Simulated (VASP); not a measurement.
# NaMgF3 (P4/mmm) in VASP: notebook

Runs on NaMgF3. Level: PBEsol. Tasks: single point.

Everything below comes from runs of VASP 6.6.1. Logs are shortened: lines on timing, memory, paths and dates and some standing lists are left out, and cuts for length are marked.

### 1 The cell of the first run

Symmetry: P4/mmm, No. 123, tetragonal system. Conventional cell: a = 4.292 Å, b = 4.292 Å, c = 3.348 Å, α = 90.00°, β = 90.00°, γ = 90.00°. Within 3.6 Å of Na (site symmetry 4/mmm) lie 12 F at 2.72 to 3.03 Å and 2 Na at 3.35 Å and 8 Mg at 3.47 Å. Mg (site symmetry 4/mmm) has 6 F at 1.67 to 2.15 Å within 2.2 Å. F (site symmetry 4/mmm) has 2 Mg at 1.67 Å within 2.2 Å. Within 2.8 Å of F (site symmetry mmm) lie 2 Mg at 2.15 Å and 4 Na at 2.72 Å and 4 F at 2.72 Å.

### 2 Single point, PBEsol

File INCAR:

```
PREC     = Accurate       # precision mode
ENCUT    = 520            # plane-wave cutoff, eV
EDIFF    = 1E-6           # SCF threshold, eV
ISMEAR   = 0              # smearing method
SIGMA    = 0.05           # smearing width, eV
LREAL    = False          # projectors in reciprocal space
LASPH    = True           # aspherical terms in the spheres
NELM     = 80             # most SCF steps
ALGO     = Normal         # electronic algorithm
ISIF     = 2              # what is computed and relaxed
LWAVE    = False          # write WAVECAR
LCHARG   = False          # write CHGCAR
GGA      = PS             # functional
NBANDS   = 23             # bands
```

File KPOINTS:

```
regular mesh
0
Gamma
  6 6 6
```

File POSCAR:

```
NaMgF3
1.0
    4.2919810713      0.0000000000      0.0000000000
    0.0000000000      4.2919810713      0.0000000000
    0.0000000000      0.0000000000      3.3477452356
Na Mg F
1 1 3
Direct
    0.0000000000      0.0000000000      0.0000000000
    0.5000000000      0.5000000000      0.5000000000
    0.5000000000      0.5000000000      0.0000000000
    0.5000000000      0.0000000000      0.5000000000
    0.0000000000      0.5000000000      0.5000000000
```

Potentials or basis: VASP PAW PBE potentials, release 64 (Na_pv, Mg, F).

The run is started by

```
$ cat potpaw_PBE.64/Na_pv/POTCAR potpaw_PBE.64/Mg/POTCAR potpaw_PBE.64/F/POTCAR > POTCAR
$ mpirun -np 1 vasp_std > vasp.out
```

OUTCAR:

```text
PREC = Accurate
   ENCUT = 520
   EDIFF = 1E-6
   ISMEAR = 0
   LREAL = False
   LASPH = True
   NELM = 80
   ISIF = 2
   GGA = PS

 ion  position               nearest neighbor table
   1  0.000  0.000  0.000-
   2  0.500  0.500  0.500-   3 1.67   3 1.67   5 2.15   4 2.15   4 2.15   5 2.15
   3  0.500  0.500  0.000-   2 1.67   2 1.67
   4  0.500  0.000  0.500-   2 2.15   2 2.15
   5  0.000  0.500  0.500-   2 2.15   2 2.15

  LATTYP: Found a simple tetragonal cell.
 ALAT       =     4.2919810713
 C/A-ratio  =     0.7800000000

  Lattice vectors:

 A1 = (   4.2919810713,   0.0000000000,   0.0000000000)
 A2 = (   0.0000000000,   4.2919810713,   0.0000000000)
 A3 = (   0.0000000000,   0.0000000000,   3.3477452356)

Analysis of symmetry for initial positions (statically):
=====================================================================
 Subroutine PRICEL returns:
 Original cell was already a primitive cell.

 Routine SETGRP: Setting up the symmetry group for a
 simple tetragonal supercell.

 Subroutine GETGRP returns: Found 16 space group operations
 (whereof 16 operations were pure point group operations)
 out of a pool of 16 trial point group operations.

The static configuration has the point symmetry D_4h.

Analysis of symmetry for dynamics (positions and initial velocities):
=====================================================================
 Subroutine PRICEL returns:
 Original cell was already a primitive cell.

 Routine SETGRP: Setting up the symmetry group for a
 simple tetragonal supercell.

 Subroutine GETGRP returns: Found 16 space group operations
 (whereof 16 operations were pure point group operations)
 out of a pool of 16 trial point group operations.

The dynamic configuration has the point symmetry D_4h.

 Subroutine INISYM returns: Found 16 space group operations
 (whereof 16 operations are pure point group operations),
 and found     1 'primitive' translations

----------------------------------------------------------------------------------------

                                     Primitive cell

  volume of cell :      61.6692

  direct lattice vectors                    reciprocal lattice vectors
     4.291981071  0.000000000  0.000000000     0.232992640  0.000000000  0.000000000
     0.000000000  4.291981071  0.000000000     0.000000000  0.232992640  0.000000000
     0.000000000  0.000000000  3.347745236     0.000000000  0.000000000  0.298708513

  length of vectors
     4.291981071  4.291981071  3.347745236     0.232992640  0.232992640  0.298708513

  position of ions in fractional coordinates (direct lattice)
     0.000000000  0.000000000  0.000000000
     0.500000000  0.500000000  0.500000000
     0.500000000  0.500000000  0.000000000
     0.500000000  0.000000000  0.500000000
     0.000000000  0.500000000  0.500000000

  ion indices of the primitive-cell ions
   primitive index   ion index
                 1           1
                 2           2
                 3           3
                 4           4
                 5           5

----------------------------------------------------------------------------------------

 KPOINTS: regular mesh

Automatic generation of k-mesh.
 Grid dimensions read from file:
 generate k-points for:    6    6    6

 Generating k-lattice:

  Cartesian coordinates                     Fractional coordinates (reciprocal lattice)
     0.038832107  0.000000000  0.000000000     0.166666667  0.000000000  0.000000000
     0.000000000  0.038832107  0.000000000     0.000000000  0.166666667  0.000000000
     0.000000000  0.000000000  0.049784752     0.000000000  0.000000000  0.166666667

  Length of vectors
     0.038832107  0.038832107  0.049784752

  Shift w.r.t. Gamma in fractional coordinates (k-lattice)
     0.000000000  0.000000000  0.000000000

 Subroutine IBZKPT returns following result:
 ===========================================

 Found     40 irreducible k-points:

 Following reciprocal coordinates:
            Coordinates               Weight
  0.000000  0.000000  0.000000      1.000000
  0.166667  0.000000  0.000000      4.000000
  0.333333  0.000000  0.000000      4.000000
  0.500000  0.000000  0.000000      2.000000
  0.166667  0.166667  0.000000      4.000000
  0.333333  0.166667  0.000000      8.000000
[... 16 lines left out ...]
  0.333333  0.000000  0.333333      8.000000
  0.500000  0.000000  0.333333      4.000000
 [... further k-points ...]
   k-points           NKPTS =     40   k-points in BZ     NKDIM =     40   number of bands    NBANDS=     23
   number of dos      NEDOS =    301   number of ions     NIONS =      5
   total plane-waves  NPLWV =  28672
   dimension x,y,z NGX =    32 NGY =   32 NGZ =   28
   dimension x,y,z NGXF=    64 NGYF=   64 NGZF=   56
   ions per type =               1   1   3
   NGX,Y,Z   is equivalent  to a cutoff of  12.39, 12.39, 13.90 a.u.
   NGXF,Y,Z  is equivalent  to a cutoff of  24.79, 24.79, 27.81 a.u.
 SYSTEM =  unknown system
   PREC   = accura    normal or accurate (medium, high low for compatibility)
   ISTART =      0    job   : 0-new  1-cont  2-samecut
   ICHARG =      2    charge: 1-file 2-atom 10-const
   ISPIN  =      1    spin polarized calculation?
   LNONCOLLINEAR =      F non collinear calculations
   LSORBIT =      F    spin-orbit coupling
   LASPH  =      T    aspherical Exc in radial PAW
   ENCUT  =  520.0 eV  38.22 Ry    6.18 a.u.   7.98  7.98  6.22*2*pi/ulx,y,z
   NELM   =     80;   NELMIN=  2; NELMDL= -5     # of ELM steps
   EDIFF  = 0.1E-05   stopping-criterion for ELM
   LREAL  =      F    real-space projection
   EDIFFG = 0.1E-04   stopping-criterion for IOM
   NSW    =      0    number of steps for IOM
   IBRION =     -1    ionic relax: 0-MD 1-quasi-New 2-CG
   NFREE  =      0    steps in history (QN), initial steepest desc. (CG)
   ISIF   =      2    stress and relaxation
   ISYM   =      2    0-nonsym 1-usesym 2-fastsym
   POTIM  = 0.5000    time-step for ionic-motion
   TEBEG  =    0.0;   TEEND  =   0.0 temperature during run
   PSTRESS=    0.0 pullay stress
   NELECT =      30.0000    total number of electrons
   NUPDOWN=      -1.0000    fix difference up-down
   EMIN   =  10.00;   EMAX   =-10.00  energy-range for DOS
   EFERMI =   0.00;   METHOD = LEGACY
   ISMEAR =     0;   SIGMA  =   0.05  broadening in eV -4-tet -1-fermi 0-gaus
   EFERMI_NEDOS =   21; number of points for ismear=-14 and -15
   IALGO  =     38    algorithm
   IMIX   =      4    mixing-type and parameters
     AMIX     =   0.40;   BMIX     =  1.00
     AMIX_MAG =   1.60;   BMIX_MAG =  1.00
  volume/ion in A,a.u.               =      12.33        83.23
  Fermi-wavevector in a.u.,A,eV,Ry     =   1.287536  2.433090 22.555030  1.657748
  Thomas-Fermi vector in A             =   2.419544
   LORBIT       =      0    0 simple, 1 ext, 2 COOP (PROOUT), +10 PAW based schemes
   GGA     = PS    functional components
   LHFCALC =     F    Hartree Fock is set to
   AEXX    =    0.0000 exact exchange contribution
   IVDW    =     0    specifies the selected vdW correction
   LEPSILON=     F    determine dielectric tensor
   LRPA    =     F    only Hartree local field effects (RPA)
 non-spin polarized calculation
 Gauss-broadening in eV      SIGMA  =   0.05
  energy-cutoff  :      520.00
  volume of cell :       61.67
 maximum number of plane-waves:      1688
 NGX is ok and might be reduce to    32
   NGX = 15   NGY = 15   NGZ = 13

 number of electron      29.9999953 magnetization

 Free energy of the ion-electron system (eV)
  ---------------------------------------------------
  ext. energy  EPLUGINS =         0.00000000
  ---------------------------------------------------
  free energy    TOTEN  =       -23.80467808 eV

  energy without entropy =      -23.80467808  energy(sigma->0) =      -23.80467808

 E-fermi :  -1.6242     XC(G=0):  -9.3244

 val. band max:       -1.8259679920   @ k =   0.5000   0.5000   0.5000
 cond. band min:       3.9167687505   @ k =   0.0000   0.0000   0.0000
 fundamental gap:      5.7427367425
 Fermi energy:        -1.6241951001

 k-point     1 :       0.0000    0.0000    0.0000
  band No.  band energies     occupation
      1     -22.6770      2.00000
      2     -21.8604      2.00000
      3     -21.8593      2.00000
      4     -21.8593      2.00000
      5     -20.9829      2.00000
      6     -20.8108      2.00000
[... 15 lines left out ...]
     22      12.7417      0.00000
     23      16.0938      0.00000

 k-point     2 :       0.1667    0.0000    0.0000
  band No.  band energies     occupation
      1     -22.6689      2.00000
      2     -21.8659      2.00000
      3     -21.8603      2.00000
      4     -21.8592      2.00000
      5     -20.9732      2.00000
      6     -20.8200      2.00000
[... 15 lines left out ...]
     22      13.6457      0.00000
     23      15.9587      0.00000

 k-point     3 :       0.3333    0.0000    0.0000
  band No.  band energies     occupation
      1     -22.6525      2.00000
      2     -21.8779      2.00000
      3     -21.8600      2.00000
      4     -21.8589      2.00000
      5     -20.9542      2.00000
      6     -20.8385      2.00000
[... 15 lines left out ...]
     22      15.5041      0.00000
     23      15.7995      0.00000
[... 495 lines left out ...]
 k-point    23 :       0.3333    0.0000    0.3333
  band No.  band energies     occupation
      1     -22.4040      2.00000
      2     -21.9296      2.00000
      3     -21.8536      2.00000
      4     -21.8517      2.00000
      5     -20.9289      2.00000
      6     -20.8287      2.00000
[... 15 lines left out ...]
     22      13.8323      0.00000
     23      14.6970      0.00000

 k-point    24 :       0.5000    0.0000    0.3333
  band No.  band energies     occupation
      1     -22.4024      2.00000
      2     -21.9235      2.00000
      3     -21.8534      2.00000
      4     -21.8512      2.00000
      5     -20.8879      2.00000
      6     -20.8736      2.00000
[... 15 lines left out ...]
     22      14.2744      0.00000
     23      15.2776      0.00000

 [... further k-points ...]

------------------------ aborting loop because EDIFF is reached ----------------------------------------

  FORCE on cell =-STRESS in cart. coord.  units (eV):
  Direction    XX          YY          ZZ          XY          YZ          ZX
  --------------------------------------------------------------------------------------
  -------------------------------------------------------------------------------------
  Total       -3.4275402     -3.4275402     14.2147810      0.0000000     -0.0000000      0.0000000
  in kB      -89.0481990    -89.0481990    369.3029353      0.0000000     -0.0000000      0.0000000
  external PRESSURE =      63.7355124 kB  Pullay stress =       0.0000000 kB

 VOLUME and BASIS-vectors are now :
 -----------------------------------------------------------------------------
  energy-cutoff  :      520.00
  volume of cell :       61.67
      direct lattice vectors                 reciprocal lattice vectors
     4.291981071  0.000000000  0.000000000     0.232992640  0.000000000  0.000000000
     0.000000000  4.291981071  0.000000000     0.000000000  0.232992640  0.000000000
     0.000000000  0.000000000  3.347745236     0.000000000  0.000000000  0.298708513

 POSITION                                       TOTAL-FORCE (eV/Angst)
 -----------------------------------------------------------------------------------
      0.00000      0.00000      0.00000         0.000000      0.000000      0.000000
      2.14599      2.14599      1.67387         0.000000      0.000000      0.000000
      2.14599      2.14599      0.00000         0.000000      0.000000      0.000000
      2.14599      0.00000      1.67387         0.000000      0.000000      0.000000
      0.00000      2.14599      1.67387         0.000000      0.000000      0.000000
 -----------------------------------------------------------------------------------
    total drift:                                0.000000     -0.000000     -0.000000

  FREE ENERGIE OF THE ION-ELECTRON SYSTEM (eV)
  ---------------------------------------------------
  free  energy   TOTEN  =       -23.8046780751 eV

  energy  without entropy=      -23.8046780751  energy(sigma->0) =      -23.80467808
```

Wall time 27 s (1 thread of Intel Xeon Platinum 8559C (Emerald Rapids), shared host); peak memory 0.2 GiB.

Results:

```
Free energy            : -23.8047 eV
Pressure               : 6.4 GPa
Band gap on the k mesh : 5.74 eV, indirect (least direct gap 5.81 eV)
```

Stress tensor (GPa, compression positive):
```
-8.90  0.00  0.00
 0.00 -8.90  0.00
 0.00  0.00 36.93
```

Levels at points of the mesh, in eV from the valence-band top:
| k point | band 13 | band 14 | band 15 | band 16 | band 17 | band 18 |
| --- | --- | --- | --- | --- | --- | --- |
| (0.00, 0.00, 0.00) | -0.25 | -0.13 | -0.07 | 5.74 | 12.55 | 13.74 |
| (0.50, 0.00, 0.00) | -0.36 | -0.26 | -0.11 | 8.22 | 9.07 | 13.20 |
| (0.50, 0.50, 0.00) | -0.26 | -0.26 | -0.06 | 9.68 | 10.42 | 10.42 |
| (0.00, 0.00, 0.50) | -0.68 | -0.35 | -0.35 | 9.14 | 10.09 | 14.19 |
| (0.50, 0.00, 0.50) | -0.82 | -0.72 | -0.08 | 10.67 | 10.96 | 11.88 |
| (0.50, 0.50, 0.50) | -0.06 | -0.06 | 0.00 | 10.45 | 12.28 | 12.28 |

Caveat: the PAW data sets were made with another functional, which shifts forces and pressure a little. A k mesh can miss the band edges.

### 3 Single point, PBEsol

File INCAR:

```
  PREC = Accurate
  ENCUT = 520
  EDIFF = 1E-7
  ISMEAR = 0
  SIGMA = 0.05
  LREAL = False
  LASPH = True
  NELM = 80
  ALGO = Normal
  ISIF = 2
  LWAVE = False
  LCHARG = False
  GGA = PS
  NBANDS = 23
```

File KPOINTS:

```
Automatic mesh
0
Gamma
  6 6 6
```

POSCAR, as its differences from that of step 2:

```diff
@@ -2,5 +2,5 @@
 1.0
-    4.2919810713      0.0000000000      0.0000000000
-    0.0000000000      4.2919810713      0.0000000000
-    0.0000000000      0.0000000000      3.3477452356
+    3.6199970344      0.0000000000      0.0000000000
+    0.0000000000      3.6199970344      0.0000000000
+    0.0000000000      0.0000000000      4.7059961447
 Na Mg F
```

Potentials or basis: VASP PAW PBE potentials, release 64 (Na_pv, Mg, F).

The run is started by

```
$ cat potpaw_PBE.64/Na_pv/POTCAR potpaw_PBE.64/Mg/POTCAR potpaw_PBE.64/F/POTCAR > POTCAR
$ mpirun -np 1 vasp_std > vasp.out
```

Run time: 31 s. Hardware: 1 thread of Intel Xeon Platinum 8559C (Emerald Rapids), shared host; peak memory 0.2 GiB.

The run converged. Its results:

```
Free energy            : -24.2503 eV
Pressure               : 5.0 GPa
Band gap on the k mesh : 5.39 eV, indirect (least direct gap 6.00 eV)
```

Stress tensor (GPa, compression positive):
```
12.18  0.00  0.00
 0.00 12.18  0.00
 0.00  0.00 -9.35
```

Levels at points of the mesh, in eV from the valence-band top:
```csv
k point,band 11,band 12,band 13,band 14,band 15,band 16,band 17,band 18,band 19,band 20
"(0.00, 0.00, 0.00)",-0.77,-0.77,-0.71,-0.71,-0.62,5.39,12.25,12.70,13.22,13.87
"(0.50, 0.00, 0.00)",-1.85,-1.47,-1.25,-0.76,-0.72,8.75,8.99,12.28,13.57,14.56
"(0.50, 0.50, 0.00)",-1.71,-1.42,-1.27,-1.27,0.00,10.77,11.28,11.28,12.37,13.05
"(0.00, 0.00, 0.50)",-1.21,-0.86,-0.86,-0.72,-0.72,7.46,8.57,13.98,14.90,15.22
"(0.50, 0.00, 0.50)",-1.73,-1.47,-1.21,-0.86,-0.70,9.88,9.90,10.58,11.89,15.60
"(0.50, 0.50, 0.50)",-1.71,-1.11,-0.64,-0.64,0.00,10.10,11.40,12.40,12.40,12.61
```

Caveat: the PAW data sets were made with another functional, which shifts forces and pressure a little.

(Continued in part 2 of 3.)
